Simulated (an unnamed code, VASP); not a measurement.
# Cross-check of Ni3Sn4 between VASP and the unnamed code, part 2 of 2

One calculation is typed for both programs; each brings its own data sets. How far apart do they land? The cell is taken from a series of runs on this material, whose earlier steps may have relaxed, scaled, displaced or heated it; both programs get it as it stands.

VASP 6.6.1 and the unnamed code.

So far: The starting structure; VASP: relaxation of cell and atoms, BLYP with D3(BJ).

## (3) the unnamed code: relaxation of cell and atoms, BLYP with D3(BJ)

Level of this step: the unnamed code beside VASP: Kohn-Sham DFT, plane waves, BLYP with D3(BJ) (unnamed code).

The unnamed code runs on its default PAW (the set named soft_2) files.

The same cell, functional (in two slightly different forms), mesh and smearing now go to the unnamed code, which takes its cutoff from its data sets.

Input file input.yaml:

```yaml
crystal:
  lattice:
    - [6.107, -2.03, 0.0]
    - [6.107, 2.03, 0.0]
    - [-1.3507765964, 0.0, 5.0411668874]
  atoms:
    - { symbol: Ni, position: [0.0, 0.0, 0.0] }
    - { symbol: Ni, position: [0.2147, 0.2147, 0.3369] }
    - { symbol: Ni, position: [0.7853, 0.7853, 0.6631] }
    - { symbol: Sn, position: [0.1718, 0.1718, 0.8123] }
    - { symbol: Sn, position: [0.8282, 0.8282, 0.1877] }
    - { symbol: Sn, position: [0.4286, 0.4286, 0.6864] }
    - { symbol: Sn, position: [0.5714, 0.5714, 0.3136] }
kpoints:
  mp_grid: { grid: [8, 8, 6] }
hamiltonian:
  xc: blyp
  dispersion: d3bj
scf:
  occupations: { method: gaussian, width: 0.1 }
output:
  forces: true
  stress: true
  eigenvalues: true
relax:
  adjacent_minimum: "off"
  f_tol: 0.005
  max_steps: 60
  cell: { stress_tol: 0.03 }
```

Command:

```
$ dft run input.yaml --threads 8 --pin off --max-ram 16384MiB --backend cpu --events-out ev --progress --plain --runs-dir out
```

Numbers of over 12 decimals in the logs are rounded to 6 here.

The program printed:

```text
Engine: dft, aarch64-unknown-linux-gnu
Pseudopotentials: kind: paw
Pseudopotential: Ni, paw, valence charge 18, recommended cutoff 420 eV (normal), Ni.paw
Pseudopotential: Sn, paw, valence charge 14, recommended cutoff 420 eV (normal), Sn.paw
Functional definition: BLYP
  parameter beta = 0.0042
  parameter a = 0.04918
  parameter b = 0.132
  parameter c = 0.2533
  parameter d = 0.349
  exchange = b88_x(beta = beta)
  correlation = lyp_c(a = a, b = b, c = c, d = d)
Crystal: 7 atoms, lattice volume = 124.993 Å³
Basis set: ecut = 420 eV, 2445 PW (Γ), exchange–correlation on 90×90×72 points (8 copies of the dense FFT grid, shifted against one another)
Bands: 66, of which v1, the nominal top of the filled ones, is band 55 counted from 1 (54 counted from 0)
Symmetry: 4 space group operations
Space group: C2/m (ITA 12), of the structure as read, at distance tolerance 5.0e-5 Å
k-points: 114 of 384
Non-local potential: Ni, projectors of the file, l = 0: 3, l = 1: 2, l = 2: 3, l = 3: 1
Non-local potential: Sn, projectors of the file, l = 0: 2, l = 1: 2, l = 2: 2, l = 3: 2
PAW form: soft (Blöchl's): semilocal exchange-correlation on the pseudo side does not see the compensation charge
PAW frozen core: Ni, regenerated for the run's functional, and the local potential with it (the file was generated under x = pbe(κ = 0.804, μ = 0.219515), c = pbe(β = 0.066725))
PAW frozen core: Sn, regenerated for the run's functional, and the local potential with it (the file was generated under x = pbe(κ = 0.804, μ = 0.219515), c = pbe(β = 0.066725))
PAW one-centre angular grid: Ni, 590 points (default); XC on 64 Gauss nodes
PAW one-centre angular grid: Sn, 590 points (default); XC on 64 Gauss nodes
Initial density: superposition of atomic densities (neutral atoms: chi_scale 0, normalization atom), corrected by the library's trained network
Initial wavefunctions: pseudopotential atomic-orbital guess
Functional: x = b88, c = lyp
SCF iter   1: F=—  HF=-41714.913901 eV  |F-HF|=—  |Δ(HF+E_count)|=         —  Δρ=2.92e-2  dr2=9.07e-1  ethr=1.77e-3  ⟨swp⟩=6.1  Hψ=29349  notcnv=0  defer=134
preconditioner: auto → Kerker (q_TF=auto, 2.671 Å⁻¹)  [metal: Δε(μ)=0.056 eV  Ē_g=15.562 eV  σ=0.100 eV  W_gap=0.30  n_scr=36 (ndim 8)  ℏωp=30.8 eV  f_vac=0.001  D(μ)=2.20/eV (n_scr^D=10)]
SCF iter   2: F=—  HF=-41714.842616 eV  |F-HF|=—  |Δ(HF+E_count)|=   7.13e-2  Δρ=9.32e-3  dr2=1.36e-1  ethr=8.24e-4  ⟨swp⟩=2.0  Hψ=9445  notcnv=0  defer=452
SCF iter   3: F=—  HF=-41714.827412 eV  |F-HF|=—  |Δ(HF+E_count)|=   1.52e-2  Δρ=3.26e-3  dr2=2.25e-2  ethr=1.24e-4  ⟨swp⟩=1.0  Hψ=7078  notcnv=0  defer=452
SCF iter   4: F=—  HF=-41714.825857 eV  |F-HF|=—  |Δ(HF+E_count)|=   1.56e-3  Δρ=1.07e-3  dr2=1.68e-3  ethr=2.05e-5  ⟨swp⟩=1.8  Hψ=7766  notcnv=0  defer=452
SCF iter   5: F=—  HF=-41714.825864 eV  |F-HF|=—  |Δ(HF+E_count)|=   7.23e-6  Δρ=3.08e-4  dr2=2.06e-4  ethr=1.53e-6  ⟨swp⟩=2.0  Hψ=9025  notcnv=0  defer=452
SCF iter   6: F=—  HF=-41714.825887 eV  |F-HF|=—  |Δ(HF+E_count)|=   2.33e-5  Δρ=1.16e-4  dr2=2.80e-5  ethr=1.87e-7  ⟨swp⟩=2.3  Hψ=10863  notcnv=0  defer=452
SCF iter   7: F=—  HF=-41714.825922 eV  |F-HF|=—  |Δ(HF+E_count)|=   3.42e-5  Δρ=6.61e-5  dr2=4.95e-6  ethr=2.55e-8  ⟨swp⟩=2.1  Hψ=10113  notcnv=0  defer=452
SCF iter   8: F=—  HF=-41714.825922 eV  |F-HF|=—  |Δ(HF+E_count)|=   4.54e-7  Δρ=2.26e-5  dr2=5.45e-7  ethr=4.50e-9  ⟨swp⟩=2.0  Hψ=10094  notcnv=0  defer=452
SCF iter   9: F=-41714.825922 eV  HF=-41714.825922 eV  |F-HF|=3.48e-8  |Δ(HF+E_count)|=   6.95e-8  Δρ=7.84e-6  dr2=5.99e-8  ethr=9.09e-11  ⟨swp⟩=10.5  Hψ=37652  notcnv=0
SCF 1 converged in 9 iterations: F = -41714.825922 eV  dr2 = 5.99e-8
  greatest PAW one-centre occupation: 1.001 electrons in one spin orbital (limit 2), on the Ni atom at site 2 (counted from 0), in its partial waves of l = 1
relax step   1: F+E_penalty+E_count = -41714.82592203 eV  Δ(F+E_penalty+E_count) = +0.000e0 eV  max|allowed force component| = 1.103e-1 eV/Å  Δτ_max = 0.0000 Å  P = +0.374 GPa  Ω = 124.993 Å³  (9 SCF iters, dr2 threshold 1.00e-7 eV, accepted)
[...]
relax step   6: F+E_penalty+E_count = -41714.83367450 eV  Δ(F+E_penalty+E_count) = -1.587e-5 eV  max|allowed force component| = 1.209e-3 eV/Å  Δτ_max = 0.0021 Å  P = -0.003 GPa  Ω = 125.496 Å³  energy of the carried Pulay correction = -2.159e-4 eV  (7 SCF iters, dr2 threshold 1.96e-9 eV, accepted)
[...]
relax step   7: F+E_penalty+E_count = -41714.83389567 eV  Δ(F+E_penalty+E_count) = -2.212e-4 eV  max|allowed force component| = 1.195e-3 eV/Å  Δτ_max = 0.0000 Å  P = -0.002 GPa  Ω = 125.496 Å³  stress off target by 9.17e-3 GPa  SCF on the basis re-selected at this cell (its energy is not comparable with the rows above)  (9 SCF iters)
basis re-selected at this cell: Δ(F+E_penalty+E_count) = -2.212e-4 eV, ΔP = +0.000 GPa vs the last step (what re-selecting the basis moved, of the pressure what is left beyond the Pulay correction that the steps carried, after the strain that the cell walked since its last selection, with what the two solves' SCF thresholds leave and, on support functions, any second-order correction that the steps lacked; it is no m [...]
SCF converged after 9 iterations
Free energy (F): -41714.833896 eV
Harris-Foulkes:  -41714.833896 eV  (|F-HF|=7.28e-12)
Internal energy: -41714.821915 eV  (E = F + TS)
E sigma→0 (E₀):  -41714.827905 eV
Entropy (-TS):   -0.011980 eV (-1.711 meV/atom)
Fermi energy:    14.842618 eV
--- Per-component energies (eV) ---
  E_band       = -1129.963002
  E_kinetic    = 1617.308716
  E_local      = -16227.612013  (includes V_loc(G=0)·N_el)
  E_nonlocal   = 1776.620556
  E_hartree    = 7712.139146
  E_xc         = -1771.751579
  E_vxc        = -701.764562  (∫ρ·V_xc dr)
  E_paw        = -21562.781434  (= ΣΔE_a)
  E_vpaw       = -3018.795340  (= ΣTr[D̂ρ^β])
  E_aug_tail   = 0.001341  (compensation charges beyond the density's cutoff)
  E_ewald      = -13250.918275
  E_disp       = -7.334777  (pairwise vdW)
  E_core_change = -0.493596  (= ΣΔE_core)
  E_smearing   = -0.011980  (= −TS)
  E_closure    = -0.000000  (closes the sum)
  Σ components = -41714.833896   (vs F -41714.833896, Δ=0.00e0)
--- Forces (eV/Å), atoms counted from 1 ---
  atom   1  Ni    -0.00000000     0.00000000    -0.00000000
  atom   2  Ni    -0.00027386     0.00000000     0.00007328
  atom   3  Ni     0.00027386    -0.00000000    -0.00007328
  atom   4  Sn    -0.00018308    -0.00000000    -0.00062558
  atom   5  Sn     0.00018308     0.00000000     0.00062558
  atom   6  Sn     0.00119537     0.00000000     0.00091040
  atom   7  Sn    -0.00119537    -0.00000000    -0.00091040
  max |Σ_I F_I| component: 2.17e-19 eV/Å
--- Stress (GPa, compression-positive) ---
       -0.008928       0.000000       0.001701
        0.000000      -0.000874      -0.000000
        0.001701      -0.000000       0.002867
  P = ⅓ Tr σ = -0.0023 GPa (-0.023 kbar)
--- Band table (eV; the first three rows and the last of 114) ---
  k-point 0: bands = [... 51 lower, 13.5543, 14.0157, 14.5241, 14.7189, 15.4272, 15.5692, 16.6565, 19.0028, ... 7 higher]
  k-point 1: bands = [... 51 lower, 13.8459, 13.9951, 14.7555, 15.0746, 15.1943, 15.7093, 17.0032, 18.2852, ... 7 higher]
  k-point 2: bands = [... 51 lower, 13.8573, 14.6859, 14.9979, 15.0136, 16.4152, 16.6370, 17.1552, 17.5759, ... 7 higher]
  k-point 113: bands = [... 51 lower, 13.8703, 15.5111, 15.5423, 15.6342, 15.6365, 16.0416, 16.8584, 17.7511, ... 7 higher]
--- Relaxed structure (6 steps of the walk, 6 accepted, 1 SCFs on fresh bases) ---
  F+E_penalty+E_count = -41714.83389567 eV   max|allowed force component| = 1.195e-3 eV/Å   (the final SCF, on the basis selected at the relaxed cell)
  cell:  # Å, volume = 125.4963 Å³
    - [6.121038, -2.022072, 0.023870]
    - [6.121038, 2.022072, 0.023870]
    - [-1.334178, 0.0, 5.064464]
  atoms:
    - { symbol: Ni, position: [0, 0, 0] }
    - { symbol: Ni, position: [0.216619, 0.216619, 0.334005] }
    - { symbol: Ni, position: [0.783381, 0.783381, 0.665995] }
    - { symbol: Sn, position: [0.171595, 0.171595, 0.812488] }
    - { symbol: Sn, position: [0.828405, 0.828405, 0.187512] }
    - { symbol: Sn, position: [0.429024, 0.429024, 0.685988] }
    - { symbol: Sn, position: [0.570976, 0.570976, 0.314012] }
```

Wall time 47 s (8 threads of Arm Neoverse V2, shared host); peak memory 1.2 GiB.

The column dr2 measures how far the density is from self-consistency, as an energy; F and HF (Harris–Foulkes) agree once it is small.

## (4) Comparison

Known differences besides the potentials themselves: the data sets hold 110 valence electrons in the unnamed code (on its default PAW (the set named soft_2) files) and 86 in VASP; the cutoff is 420 eV in the unnamed code and 600 eV in VASP; the unnamed code makes its cores anew for this functional, VASP keeps those of its PBE data sets; VASP's log shows a relativistic correction to its local exchange, the unnamed code's none; the unnamed code adds a Pulay correction to the stress that steers its cell, VASP none. Total energies have different zeros and are not compared.

The two programs side by side:

```csv
quantity,unnamed code,VASP,difference
volume (Å³),125.50,125.65,-0.12 %
"edge a after relaxation, in the typed setting (Å)",6.446,6.450,-0.05 %
"edge c after relaxation, in the typed setting (Å)",5.237,5.239,-0.02 %
```

## (5) Results

| Quantity | Value |
| --- | --- |
| difference in volume (relaxation of cell and atoms, BLYP with D3(BJ)) | -0.12 % |

In words: The difference in volume is -0.12 % (relaxation of cell and atoms, BLYP with D3(BJ)), within the 1.2 % picked in this series as the mark of a large difference, as far as the stopping tolerances let one tell. The data sets hold unlike numbers of valence electrons (110 in the unnamed code and 86 in VASP), so part of the differences may come from the potentials. Such differences can come from data sets, numerical settings and the points named under the comparisons, not from the functional's error against experiment.

[Lines on the potential files, build, host, timing and source positions are cut from VASP's logs without a mark.]

[Logs are printed without paths, hosts, clocks, repeated set-up lines and the standing remarks that a program may print on its own settings, such as how far it seeks lower states.]

[Hosts, paths, dates, database ids (printed as entryN), source tags and the programs' standing remarks are cut or masked in the printed files.]

[VASP runs that did not converge can be left out without a line of their own.]
